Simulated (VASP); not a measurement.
# AlOs (Pm-3m) in VASP: single point with PBEsol

Aim: the single point of AlOs with PBEsol.

Program: VASP 6.6.1. These are calculated values, not measurements. Logs are shortened: lines on timing, memory, paths and dates and some standing lists are left out, and cuts for length are marked.

### Step 1. The cell of the first run

Symmetry: Pm-3m, No. 221, cubic system. The conventional cell has a = 2.998 Å, b = 2.998 Å, c = 2.998 Å, α = 90.00°, β = 90.00°, γ = 90.00°. Within 3.4 Å of Al (site symmetry m-3m) lie 8 Os at 2.60 Å and 6 Al at 3.00 Å. Within 3.4 Å of Os (site symmetry m-3m) lie 8 Al at 2.60 Å and 6 Os at 3.00 Å.

### Step 2. Single point, PBEsol

File INCAR:

```
SYSTEM = AlOs
  PREC = Accurate
  ENCUT = 520
  EDIFF = 1E-7
  ISMEAR = 0
  SIGMA = 0.15
  LREAL = .FALSE.
  LASPH = .TRUE.
  NELM = 60
  ALGO = Normal
  ISIF = 2
  LWAVE = .FALSE.
  LCHARG = .FALSE.
  GGA = PS
  NBANDS = 12
```

File KPOINTS:

```
regular mesh
0
G
  18 18 18
  0 0 0
```

File POSCAR:

```
AlOs
1.0
    2.9979119800      0.0000000000      0.0000000000
    0.0000000000      2.9979119800      0.0000000000
    0.0000000000      0.0000000000      2.9979119800
Al Os
1 1
Direct
    0.0000000000      0.0000000000      0.0000000000
    0.5000000000      0.5000000000      0.5000000000
```

Potentials or basis: VASP PAW PBE potentials, release 64 (Al, Os).

Run with:

```
$ cat potpaw_PBE.64/Al/POTCAR potpaw_PBE.64/Os/POTCAR > POTCAR
$ mpirun -np 1 vasp_std > vasp.out
```

OUTCAR:

```text
SYSTEM = AlOs
   PREC = Accurate
   ENCUT = 520
   EDIFF = 1E-7
   ISMEAR = 0
   LREAL = .FALSE.
   LASPH = .TRUE.
   NELM = 60
   ISIF = 2
   GGA = PS

 ion  position               nearest neighbor table
   1  0.000  0.000  0.000-   2 2.60   2 2.60   2 2.60   2 2.60   2 2.60   2 2.60   2 2.60   2 2.60

   2  0.500  0.500  0.500-   1 2.60   1 2.60   1 2.60   1 2.60   1 2.60   1 2.60   1 2.60   1 2.60

  LATTYP: Found a simple cubic cell.
 ALAT       =     2.9979119800

  Lattice vectors:

 A1 = (   2.9979119800,   0.0000000000,   0.0000000000)
 A2 = (   0.0000000000,   2.9979119800,   0.0000000000)
 A3 = (   0.0000000000,   0.0000000000,   2.9979119800)

Analysis of symmetry for initial positions (statically):
=====================================================================
 Subroutine PRICEL returns:
 Original cell was already a primitive cell.

 Routine SETGRP: Setting up the symmetry group for a
 simple cubic supercell.

 Subroutine GETGRP returns: Found 48 space group operations
 (whereof 48 operations were pure point group operations)
 out of a pool of 48 trial point group operations.

The static configuration has the point symmetry O_h .

Analysis of symmetry for dynamics (positions and initial velocities):
=====================================================================
 Subroutine PRICEL returns:
 Original cell was already a primitive cell.

 Routine SETGRP: Setting up the symmetry group for a
 simple cubic supercell.

 Subroutine GETGRP returns: Found 48 space group operations
 (whereof 48 operations were pure point group operations)
 out of a pool of 48 trial point group operations.

The dynamic configuration has the point symmetry O_h .

 Subroutine INISYM returns: Found 48 space group operations
 (whereof 48 operations are pure point group operations),
 and found     1 'primitive' translations

----------------------------------------------------------------------------------------

                                     Primitive cell

  volume of cell :      26.9437

  direct lattice vectors                    reciprocal lattice vectors
     2.997911980  0.000000000  0.000000000     0.333565497  0.000000000  0.000000000
     0.000000000  2.997911980  0.000000000     0.000000000  0.333565497  0.000000000
     0.000000000  0.000000000  2.997911980     0.000000000  0.000000000  0.333565497

  length of vectors
     2.997911980  2.997911980  2.997911980     0.333565497  0.333565497  0.333565497

  position of ions in fractional coordinates (direct lattice)
     0.000000000  0.000000000  0.000000000
[... 89 lines left out ...]
   NELECT =      11.0000    total number of electrons
   NUPDOWN=      -1.0000    fix difference up-down
   EMIN   =  10.00;   EMAX   =-10.00  energy-range for DOS
   EFERMI =   0.00;   METHOD = LEGACY
   ISMEAR =     0;   SIGMA  =   0.15  broadening in eV -4-tet -1-fermi 0-gaus
   EFERMI_NEDOS =   21; number of points for ismear=-14 and -15
   IALGO  =     38    algorithm
   IMIX   =      4    mixing-type and parameters
     AMIX     =   0.40;   BMIX     =  1.00
     AMIX_MAG =   1.60;   BMIX_MAG =  1.00
  volume/ion in A,a.u.               =      13.47        90.91
  Fermi-wavevector in a.u.,A,eV,Ry     =   1.214470  2.295016 20.067747  1.474938
  Thomas-Fermi vector in A             =   2.349889
   LORBIT       =      0    0 simple, 1 ext, 2 COOP (PROOUT), +10 PAW based schemes
   GGA     = PS    functional components
   LHFCALC =     F    Hartree Fock is set to
   AEXX    =    0.0000 exact exchange contribution
   IVDW    =     0    specifies the selected vdW correction
   LEPSILON=     F    determine dielectric tensor
   LRPA    =     F    only Hartree local field effects (RPA)
 non-spin polarized calculation
 Gauss-broadening in eV      SIGMA  =   0.15
  energy-cutoff  :      520.00
  volume of cell :       26.94
 maximum number of plane-waves:       739
 NGX is ok and might be reduce to    24
   NGX = 11   NGY = 11   NGZ = 11

 number of electron      11.0000001 magnetization

 Free energy of the ion-electron system (eV)
  ---------------------------------------------------
  ext. energy  EPLUGINS =         0.00000000
  ---------------------------------------------------
  free energy    TOTEN  =       -17.09010926 eV

  energy without entropy =      -17.07563872  energy(sigma->0) =      -17.08287399

 E-fermi :   8.9152     XC(G=0): -12.7137

 val. band max:        8.9116941868   @ k =   0.5000   0.1667   0.0556
 cond. band min:       8.9173881119   @ k =   0.4444   0.3333   0.1667
 fundamental gap:      0.0056939251
 Fermi energy:         8.9151953754

 k-point     1 :       0.0000    0.0000    0.0000
  band No.  band energies     occupation
      1      -2.0439      2.00000
      2       4.7019      2.00000
      3       4.7019      2.00000
      4       9.3136      0.00017
      5       9.3136      0.00017
      6       9.3136      0.00017
      7      14.5092      0.00000
      8      14.5092      0.00000
      9      14.5092      0.00000
     10      20.4386      0.00000
     11      20.4386      0.00000
     12      22.0997      0.00000
[... 331 lines left out ...]
 k-point    24 :       0.3333    0.1111    0.0000
  band No.  band energies     occupation
      1       0.2646      2.00000
      2       4.4242      2.00000
      3       5.4653      2.00000
      4       7.2489      2.00000
      5       7.5364      2.00000
      6       9.2409      0.00213
      7      11.5451      0.00000
      8      16.2721      0.00000
      9      17.5434      0.00000
     10      18.3539      0.00000
     11      22.7362      0.00000
     12      23.1243      0.00000

 [... further k-points ...]

------------------------ aborting loop because EDIFF is reached ----------------------------------------

  FORCE on cell =-STRESS in cart. coord.  units (eV):
  Direction    XX          YY          ZZ          XY          YZ          ZX
  --------------------------------------------------------------------------------------
  -------------------------------------------------------------------------------------
  Total       -0.1294505     -0.1294505     -0.1294505     -0.0000000      0.0000000     -0.0000000
  in kB       -7.6976430     -7.6976430     -7.6976430     -0.0000000      0.0000000     -0.0000000
  external PRESSURE =      -7.6976430 kB  Pullay stress =       0.0000000 kB

 VOLUME and BASIS-vectors are now :
 -----------------------------------------------------------------------------
  energy-cutoff  :      520.00
  volume of cell :       26.94
      direct lattice vectors                 reciprocal lattice vectors
     2.997911980  0.000000000  0.000000000     0.333565497  0.000000000  0.000000000
     0.000000000  2.997911980  0.000000000     0.000000000  0.333565497  0.000000000
     0.000000000  0.000000000  2.997911980     0.000000000  0.000000000  0.333565497

 POSITION                                       TOTAL-FORCE (eV/Angst)
 -----------------------------------------------------------------------------------
      0.00000      0.00000      0.00000         0.000000      0.000000      0.000000
      1.49896      1.49896      1.49896         0.000000      0.000000      0.000000
 -----------------------------------------------------------------------------------
    total drift:                                0.000000     -0.000000     -0.000000

  FREE ENERGIE OF THE ION-ELECTRON SYSTEM (eV)
  ---------------------------------------------------
  free  energy   TOTEN  =       -17.0901092635 eV

  energy  without entropy=      -17.0756387150  energy(sigma->0) =      -17.08287399
```

stdout:

```text
POSCAR found type information on POSCAR AlOs
 POSCAR found :  2 types and       2 ions
 scaLAPACK will be used
 -----------------------------------------------------------------------------
|                                                                             |
|                                                                             |
|     You enforced a specific xc type in the INCAR file but a different       |
|     I HOPE YOU KNOW WHAT YOU ARE DOING!                                     |
|                                                                             |
 -----------------------------------------------------------------------------

 LDA part: xc-table for (Slater+PW92), standard interpolation
 POSCAR, INCAR and KPOINTS ok, starting setup
 FFT: planning ... GRIDC
 FFT: planning ... GRID_SOFT
 FFT: planning ... GRID
 WAVECAR not read
 entering main loop
```

Wall time 35 s (1 thread of Intel Xeon Platinum 8375C at 2.90GHz (Ice Lake), shared host); peak memory 0.2 GiB.

Results:

```yaml
Free_energy: -17.0901 eV
Pressure: -0.8 GPa
Band_gap_on_the_k_mesh: zero (an odd number of electrons rules out a gap without spin polarisation)
```

Levels at points of the mesh, in eV from the Fermi level:
| k point | band 2 | band 3 | band 4 | band 5 | band 6 | band 7 | band 8 | band 9 | band 10 | band 11 |
| --- | --- | --- | --- | --- | --- | --- | --- | --- | --- | --- |
| (0.00, 0.00, 0.00) | -4.21 | -4.21 | 0.40 | 0.40 | 0.40 | 5.59 | 5.59 | 5.59 | 11.52 | 11.52 |
| (0.50, 0.00, 0.00) | -5.95 | -3.31 | -1.86 | -1.86 | 0.74 | 2.57 | 7.05 | 10.51 | 10.51 | 12.80 |
| (0.50, 0.50, 0.00) | -4.13 | -1.88 | -1.88 | -1.32 | -1.32 | 2.16 | 4.40 | 7.30 | 10.23 | 13.98 |
| (0.50, 0.50, 0.50) | -5.26 | -5.26 | 2.23 | 2.29 | 2.29 | 3.48 | 3.48 | 3.48 | 8.57 | 9.81 |

Caveat: the PAW data sets were made with another functional, which shifts forces and pressure a little; spin-orbit coupling is left out, which moves the levels of the heavy elements.
